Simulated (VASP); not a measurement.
# MgRh (Cmmm) in VASP: a series of runs

The runs below take MgRh through single point, with r2SCAN.

All numbers are computed with VASP 6.6.1; they aren't measurements. Logs are shortened: lines on timing, memory, paths and dates and some standing lists are left out, and cuts for length are marked.

## Step 1: The cell of the first run

Symmetry: Cmmm, No. 65, orthorhombic system. The conventional cell has a = 4.317 Å, b = 4.449 Å, c = 3.099 Å, α = 90.00°, β = 90.00°, γ = 90.00°. Mg (site symmetry mmm) has 8 Rh at 2.66 to 2.71 Å and 6 Mg at 3.10 Å within 3.5 Å. Rh (site symmetry mmm) has 8 Mg at 2.66 to 2.71 Å and 6 Rh at 3.10 Å within 3.5 Å.

## Step 2: Single point, r2SCAN (strain +0.0300 x Voigt [0, 0, 0, 0, 0, 1])

Input file POSCAR:

```
MgRh
1.0
    3.0992000000      0.0464880000      0.0000000000
    0.0464880000      3.0992000000      0.0000000000
    0.0000000000      0.0000000000      3.0992000000
Mg Rh
1 1
Direct
    0.0000000000      0.0000000000      0.0000000000
    0.5000000000      0.5000000000      0.5000000000
```

Input file INCAR.step1:

```
ALGO     = Normal         # electronic algorithm
EDIFF    = 1E-4           # SCF threshold, eV
ENCUT    = 520            # plane-wave cutoff, eV
GGA      = PE             # functional
ISMEAR   = 0              # smearing method
LASPH    = T              # aspherical terms in the spheres
LCHARG   = F              # write CHGCAR
LREAL    = F              # projectors in reciprocal space
LWAVE    = T              # write WAVECAR
NBANDS   = 16             # bands
NELM     = 60             # most SCF steps
PREC     = Accurate       # precision mode
SIGMA    = 0.15           # smearing width, eV
```

Input file INCAR.step2:

```
ALGO     = Normal         # electronic algorithm
EDIFF    = 1E-6           # SCF threshold, eV
ENCUT    = 520            # plane-wave cutoff, eV
ISIF     = 2              # what is computed and relaxed
ISMEAR   = 0              # smearing method
ISTART   = 1            
LASPH    = T              # aspherical terms in the spheres
LCHARG   = F              # write CHGCAR
LMIXTAU  = T            
LREAL    = F              # projectors in reciprocal space
LWAVE    = F              # write WAVECAR
METAGGA  = R2SCAN         # meta-GGA
NBANDS   = 16             # bands
NELM     = 60             # most SCF steps
PREC     = Accurate       # precision mode
SIGMA    = 0.15           # smearing width, eV
```

Input file KPOINTS:

```
k-points
0
Gamma
  16 16 16
```

Potentials or basis: VASP PAW PBE potentials, release 64 (Mg, Rh_pv).

The run is started by

```
cat potpaw_PBE.64/Mg/POTCAR potpaw_PBE.64/Rh_pv/POTCAR > POTCAR
cp INCAR.step1 INCAR
mpirun -np 1 vasp_std > vasp.out
cp INCAR.step2 INCAR
mpirun -np 1 vasp_std > vasp.out
```

OUTCAR:

```text
EDIFF = 1E-6
   ENCUT = 520
   ISIF = 2
   ISMEAR = 0
   ISTART = 1
   LASPH = T
   LREAL = F
   METAGGA = R2SCAN
   NELM = 60
   PREC = Accurate

 ion  position               nearest neighbor table
   1  0.000  0.000  0.000-   2 2.66   2 2.66   2 2.66   2 2.66   2 2.71   2 2.71   2 2.71   2 2.71

   2  0.500  0.500  0.500-   1 2.66   1 2.66   1 2.66   1 2.66   1 2.71   1 2.71   1 2.71   1 2.71

  LATTYP: Found a base centered orthorhombic cell.
 ALAT       =     4.3171867124
 B/A-ratio  =     1.0304568528
 C/A-ratio  =     0.7178749048

  Lattice vectors:

 A1 = (  -0.0464880000,  -3.0992000000,   0.0000000000)
 A2 = (   3.0992000000,   0.0464880000,   0.0000000000)
 A3 = (   0.0000000000,   0.0000000000,   3.0992000000)

Analysis of symmetry for initial positions (statically):
=====================================================================
 Subroutine PRICEL returns:
 Original cell was already a primitive cell.

 Routine SETGRP: Setting up the symmetry group for a
 base centered orthorhombic supercell.

 Subroutine GETGRP returns: Found  8 space group operations
 (whereof  8 operations were pure point group operations)
 out of a pool of  8 trial point group operations.

The static configuration has the point symmetry D_2h.

Analysis of symmetry for dynamics (positions and initial velocities):
=====================================================================
 Subroutine PRICEL returns:
 Original cell was already a primitive cell.

 Routine SETGRP: Setting up the symmetry group for a
 base centered orthorhombic supercell.

 Subroutine GETGRP returns: Found  8 space group operations
 (whereof  8 operations were pure point group operations)
 out of a pool of  8 trial point group operations.

The dynamic configuration has the point symmetry D_2h.

 Subroutine INISYM returns: Found  8 space group operations
 (whereof  8 operations are pure point group operations),
 and found     1 'primitive' translations

----------------------------------------------------------------------------------------

                                     Primitive cell

  volume of cell :      29.7612

  direct lattice vectors                    reciprocal lattice vectors
     3.099200000  0.046488000  0.000000000     0.322736529 -0.004841048  0.000000000
     0.046488000  3.099200000  0.000000000    -0.004841048  0.322736529  0.000000000
     0.000000000  0.000000000  3.099200000     0.000000000  0.000000000  0.322663913

  length of vectors
     3.099548640  3.099548640  3.099200000     0.322772835  0.322772835  0.322663913

  position of ions in fractional coordinates (direct lattice)
     0.000000000  0.000000000  0.000000000
     0.500000000  0.500000000  0.500000000

  ion indices of the primitive-cell ions
   primitive index   ion index
                 1           1
                 2           2

----------------------------------------------------------------------------------------

 KPOINTS: k-points

Automatic generation of k-mesh.
 Grid dimensions read from file:
 generate k-points for:   16   16   16

 Generating k-lattice:

  Cartesian coordinates                     Fractional coordinates (reciprocal lattice)
     0.020171033 -0.000302565  0.000000000     0.062500000  0.000000000  0.000000000
    -0.000302565  0.020171033  0.000000000     0.000000000  0.062500000  0.000000000
     0.000000000  0.000000000  0.020166495     0.000000000  0.000000000  0.062500000

  Length of vectors
     0.020173302  0.020173302  0.020166495

  Shift w.r.t. Gamma in fractional coordinates (k-lattice)
     0.000000000  0.000000000  0.000000000

 Subroutine IBZKPT returns following result:
 ===========================================

 Found    657 irreducible k-points:

 Following reciprocal coordinates:
            Coordinates               Weight
  0.000000  0.000000  0.000000      1.000000
  0.062500  0.000000  0.000000      4.000000
  0.125000  0.000000  0.000000      4.000000
  0.187500  0.000000  0.000000      4.000000
  0.250000  0.000000  0.000000      4.000000
  0.312500  0.000000  0.000000      4.000000
[... 16 lines left out ...]
 -0.125000  0.062500  0.000000      4.000000
 -0.062500  0.062500  0.000000      2.000000
 [... further k-points ...]
   k-points           NKPTS =    657   k-points in BZ     NKDIM =    657   number of bands    NBANDS=     16
   number of dos      NEDOS =    301   number of ions     NIONS =      2
   total plane-waves  NPLWV =  13824
   dimension x,y,z NGX =    24 NGY =   24 NGZ =   24
   dimension x,y,z NGXF=    48 NGYF=   48 NGZF=   48
   ions per type =               1   1
   NGX,Y,Z   is equivalent  to a cutoff of  12.87, 12.87, 12.87 a.u.
   NGXF,Y,Z  is equivalent  to a cutoff of  25.75, 25.75, 25.75 a.u.
 SYSTEM =  unknown system
   PREC   = accura    normal or accurate (medium, high low for compatibility)
   ISTART =      1    job   : 0-new  1-cont  2-samecut
   ICHARG =      0    charge: 1-file 2-atom 10-const
   ISPIN  =      1    spin polarized calculation?
   LNONCOLLINEAR =      F non collinear calculations
   LSORBIT =      F    spin-orbit coupling
   LASPH  =      T    aspherical Exc in radial PAW
   ENCUT  =  520.0 eV  38.22 Ry    6.18 a.u.   5.76  5.76  5.76*2*pi/ulx,y,z
   NELM   =     60;   NELMIN=  2; NELMDL=  0     # of ELM steps
   EDIFF  = 0.1E-05   stopping-criterion for ELM
   LREAL  =      F    real-space projection
[... 7 lines left out ...]
   TEBEG  =    0.0;   TEEND  =   0.0 temperature during run
   PSTRESS=    0.0 pullay stress
   NELECT =      17.0000    total number of electrons
   NUPDOWN=      -1.0000    fix difference up-down
   EMIN   =  10.00;   EMAX   =-10.00  energy-range for DOS
   EFERMI =   0.00;   METHOD = LEGACY
   ISMEAR =     0;   SIGMA  =   0.15  broadening in eV -4-tet -1-fermi 0-gaus
   EFERMI_NEDOS =   21; number of points for ismear=-14 and -15
   IALGO  =     38    algorithm
   IMIX   =      4    mixing-type and parameters
     AMIX     =   0.40;   BMIX     =  1.00
     AMIX_MAG =   1.60;   BMIX_MAG =  1.00
  volume/ion in A,a.u.               =      14.88       100.42
  Fermi-wavevector in a.u.,A,eV,Ry     =   1.358337  2.566884 25.103819  1.845079
  Thomas-Fermi vector in A             =   2.485179
   LORBIT       =      0    0 simple, 1 ext, 2 COOP (PROOUT), +10 PAW based schemes
   METAGGA = R2SCAN    functional components
   LHFCALC =     F    Hartree Fock is set to
   AEXX    =    0.0000 exact exchange contribution
   IVDW    =     0    specifies the selected vdW correction
   LEPSILON=     F    determine dielectric tensor
   LRPA    =     F    only Hartree local field effects (RPA)
 non-spin polarized calculation
 Gauss-broadening in eV      SIGMA  =   0.15
  energy-cutoff  :      520.00
  volume of cell :       29.76
 maximum number of plane-waves:       816
   NGX = 11   NGY = 11   NGZ = 11

 number of electron      17.0000009 magnetization

 Free energy of the ion-electron system (eV)
  ---------------------------------------------------
  ext. energy  EPLUGINS =         0.00000000
  ---------------------------------------------------
  free energy    TOTEN  =       -29.24903127 eV

  energy without entropy =      -29.23648688  energy(sigma->0) =      -29.24275907

 E-fermi :   6.6065     XC(G=0): -12.5595

 val. band max:        6.5929945517   @ k =  -0.4375   0.3125   0.0625
 cond. band min:       6.6141529285   @ k =   0.5000   0.3750   0.2500
 fundamental gap:      0.0211583768
 Fermi energy:         6.6064824144

 k-point     1 :       0.0000    0.0000    0.0000
  band No.  band energies     occupation
      1     -39.9874      2.00000
      2     -39.9779      2.00000
      3     -39.9681      2.00000
      4      -0.7102      2.00000
      5       3.6003      2.00000
      6       3.6066      2.00000
[... 8 lines left out ...]
     15      24.6698      0.00000
     16      26.4059      0.00000

 k-point     2 :       0.0625    0.0000    0.0000
  band No.  band energies     occupation
      1     -39.9894      2.00000
      2     -39.9776      2.00000
      3     -39.9697      2.00000
      4      -0.6372      2.00000
      5       3.6203      2.00000
      6       3.6388      2.00000
[... 8 lines left out ...]
     15      24.8945      0.00000
     16      26.4066      0.00000

 k-point     3 :       0.1250    0.0000    0.0000
  band No.  band energies     occupation
      1     -39.9972      2.00000
      2     -39.9767      2.00000
      3     -39.9722      2.00000
      4      -0.4213      2.00000
      5       3.6748      2.00000
      6       3.7327      2.00000
[... 8 lines left out ...]
     15      25.5732      0.00000
     16      26.4117      0.00000

 k-point     4 :       0.1875    0.0000    0.0000
  band No.  band energies     occupation
      1     -40.0119      2.00000
      2     -39.9754      2.00000
      3     -39.9729      2.00000
      4      -0.0727      2.00000
      5       3.7579      2.00000
      6       3.8695      2.00000
[... 8 lines left out ...]
     15      26.1072      0.00000
     16      26.3383      0.00000

 k-point     5 :       0.2500    0.0000    0.0000
  band No.  band energies     occupation
      1     -40.0307      2.00000
      2     -39.9739      2.00000
      3     -39.9723      2.00000
      4       0.3903      2.00000
      5       3.8588      2.00000
      6       4.0167      2.00000
[... 8 lines left out ...]
     15      25.2770      0.00000
     16      25.4078      0.00000

 k-point     6 :       0.3125    0.0000    0.0000
  band No.  band energies     occupation
      1     -40.0499      2.00000
      2     -39.9723      2.00000
      3     -39.9712      2.00000
      4       0.9377      2.00000
      5       3.9632      2.00000
      6       4.1269      2.00000
[... 8 lines left out ...]
     15      24.3749      0.00000
     16      24.4767      0.00000
[... 267 lines left out ...]
 k-point    21 :      -0.2500    0.0625    0.0000
  band No.  band energies     occupation
      1     -40.0306      2.00000
      2     -39.9760      2.00000
      3     -39.9736      2.00000
      4       0.4755      2.00000
      5       3.8854      2.00000
      6       4.0356      2.00000
[... 8 lines left out ...]
     15      25.1374      0.00000
     16      25.4046      0.00000

 k-point    22 :      -0.1875    0.0625    0.0000
  band No.  band energies     occupation
      1     -40.0121      2.00000
      2     -39.9765      2.00000
      3     -39.9751      2.00000
      4       0.0112      2.00000
      5       3.7858      2.00000
      6       3.8887      2.00000
[... 8 lines left out ...]
     15      25.9623      0.00000
     16      26.3200      0.00000

 k-point    23 :      -0.1250    0.0625    0.0000
  band No.  band energies     occupation
      1     -39.9980      2.00000
      2     -39.9764      2.00000
      3     -39.9752      2.00000
      4      -0.3401      2.00000
      5       3.7034      2.00000
      6       3.7521      2.00000
[... 8 lines left out ...]
     15      25.7346      0.00000
     16      26.4130      0.00000

 k-point    24 :      -0.0625    0.0625    0.0000
  band No.  band energies     occupation
      1     -39.9911      2.00000
      2     -39.9773      2.00000
      3     -39.9717      2.00000
      4      -0.5597      2.00000
      5       3.6464      2.00000
      6       3.6623      2.00000
[... 8 lines left out ...]
     15      25.1267      0.00000
     16      26.4077      0.00000

 [... further k-points ...]

------------------------ aborting loop because EDIFF is reached ----------------------------------------

  FORCE on cell =-STRESS in cart. coord.  units (eV):
  Direction    XX          YY          ZZ          XY          YZ          ZX
  --------------------------------------------------------------------------------------
  -------------------------------------------------------------------------------------
  Total       -0.2091693     -0.2091693     -0.1942310     -0.4286971      0.0000000      0.0000000
  in kB      -11.2604922    -11.2604922    -10.4562997    -23.0786288      0.0000000      0.0000000
  external PRESSURE =     -10.9924280 kB  Pullay stress =       0.0000000 kB

 VOLUME and BASIS-vectors are now :
 -----------------------------------------------------------------------------
  energy-cutoff  :      520.00
  volume of cell :       29.76
      direct lattice vectors                 reciprocal lattice vectors
     3.099200000  0.046488000  0.000000000     0.322736529 -0.004841048  0.000000000
     0.046488000  3.099200000  0.000000000    -0.004841048  0.322736529  0.000000000
     0.000000000  0.000000000  3.099200000     0.000000000  0.000000000  0.322663913

 POSITION                                       TOTAL-FORCE (eV/Angst)
 -----------------------------------------------------------------------------------
      0.00000      0.00000      0.00000         0.000000      0.000000      0.000000
      1.57284      1.57284      1.54960        -0.000000      0.000000      0.000000
 -----------------------------------------------------------------------------------
    total drift:                                0.000000     -0.000000     -0.000000

  FREE ENERGIE OF THE ION-ELECTRON SYSTEM (eV)
  ---------------------------------------------------
  free  energy   TOTEN  =       -29.2490312658 eV

  energy  without entropy=      -29.2364868760  energy(sigma->0) =      -29.24275907
```

Run time: 12 min. Hardware: 1 thread of Intel Xeon 8259CL, shared host; peak memory 0.42 GiB.

What came out:

```
Free energy            : -29.2490 eV
Pressure               : -1.1 GPa
Band gap on the k mesh : zero (an odd number of electrons rules out a gap without spin polarisation)
```

Stress tensor (GPa, compression positive):
```
-1.13 -2.31  0.00
-2.31 -1.13  0.00
 0.00  0.00 -1.05
```

Levels at points of the mesh, in eV from the Fermi level:
```tsv
k point	band 7	band 8	band 9	band 10	band 11	band 12
(0.00, 0.00, 0.00)	-0.34	-0.30	-0.24	8.88	8.88	8.90
(0.50, 0.00, 0.00)	-1.37	-1.36	-0.15	1.85	9.66	12.42
(0.50, 0.50, 0.00)	-1.20	0.49	0.78	0.95	4.84	7.89
(0.00, 0.00, 0.50)	-1.43	-1.31	-0.15	1.85	9.69	12.38
(0.50, 0.00, 0.50)	-1.21	0.71	0.71	0.78	4.86	7.86
(0.50, 0.50, 0.50)	0.84	0.85	4.58	4.79	5.04	8.45
```

Caveat: the cell differs from its parent crystal (strain +0.0300 x Voigt [0, 0, 0, 0, 0, 1]); the PAW data sets were made with another functional, which shifts forces and pressure a little.

## Step 3: Single point, r2SCAN (strain -0.0200 x Voigt [0, 0, 0, 0, 0, 1])

Input file POSCAR:

```
MgRh
1.0
    3.0992000000     -0.0309920000      0.0000000000
   -0.0309920000      3.0992000000      0.0000000000
    0.0000000000      0.0000000000      3.0992000000
Mg Rh
1 1
Direct
    0.0000000000      0.0000000000      0.0000000000
    0.5000000000      0.5000000000      0.5000000000
```

Input file INCAR.step1:

```
PREC = Accurate ; ENCUT = 520
ISMEAR = 0 ; SIGMA = 0.15
LREAL = F ; LASPH = T
NELM = 60 ; NBANDS = 16
GGA = PE ; ALGO = Normal
EDIFF = 1E-4 ; LWAVE = T
LCHARG = F
```

Input file INCAR.step2:

```
PREC = Accurate ; ENCUT = 520
EDIFF = 1E-6 ; ISMEAR = 0
SIGMA = 0.15 ; LREAL = F
LASPH = T ; NELM = 60
ALGO = Normal ; ISIF = 2
LWAVE = F ; LCHARG = F
METAGGA = R2SCAN ; LMIXTAU = T
NBANDS = 16 ; ISTART = 1
```

Input file KPOINTS:

```
Automatic mesh
0
Gamma
  16 16 16
```

Potentials or basis: VASP PAW PBE potentials, release 64 (Mg, Rh_pv).

The run is started by

```
cat potpaw_PBE.64/Mg/POTCAR potpaw_PBE.64/Rh_pv/POTCAR > POTCAR
cp INCAR.step1 INCAR
mpirun -np 1 vasp_std > vasp.out
cp INCAR.step2 INCAR
mpirun -np 1 vasp_std > vasp.out
```

Wall time 13 min (1 thread of Intel Xeon 8259CL, shared host); peak memory 0.42 GiB.

The run converged. Its results:

- Free energy: -29.2526 eV
- Pressure: -1.2 GPa
- Band gap on the k mesh: zero (an odd number of electrons rules out a gap without spin polarisation)

Stress tensor (GPa, compression positive):
```
-1.17  1.54  0.00
 1.54 -1.17  0.00
 0.00  0.00 -1.13
```

Levels at points of the mesh, in eV from the Fermi level:
```
           k point  band 7  band 8  band 9  band 10  band 11  band 12
(0.00, 0.00, 0.00)   -0.32   -0.29   -0.26     8.88     8.88     8.89
(0.50, 0.00, 0.00)   -1.37   -1.37   -0.15     1.85     9.67    12.42
(0.50, 0.50, 0.00)   -1.20    0.56    0.78     0.87     4.85     7.87
(0.00, 0.00, 0.50)   -1.41   -1.33   -0.15     1.85     9.68    12.39
(0.50, 0.00, 0.50)   -1.21    0.71    0.71     0.78     4.86     7.86
(0.50, 0.50, 0.50)    0.84    0.85    4.65     4.80     4.96     8.44
```

Caveat: the cell differs from its parent crystal (strain -0.0200 x Voigt [0, 0, 0, 0, 0, 1]); the PAW data sets were made with another functional, which shifts forces and pressure a little.

The gap in the log of VASP goes by the Fermi energy; the results here count the filled bands.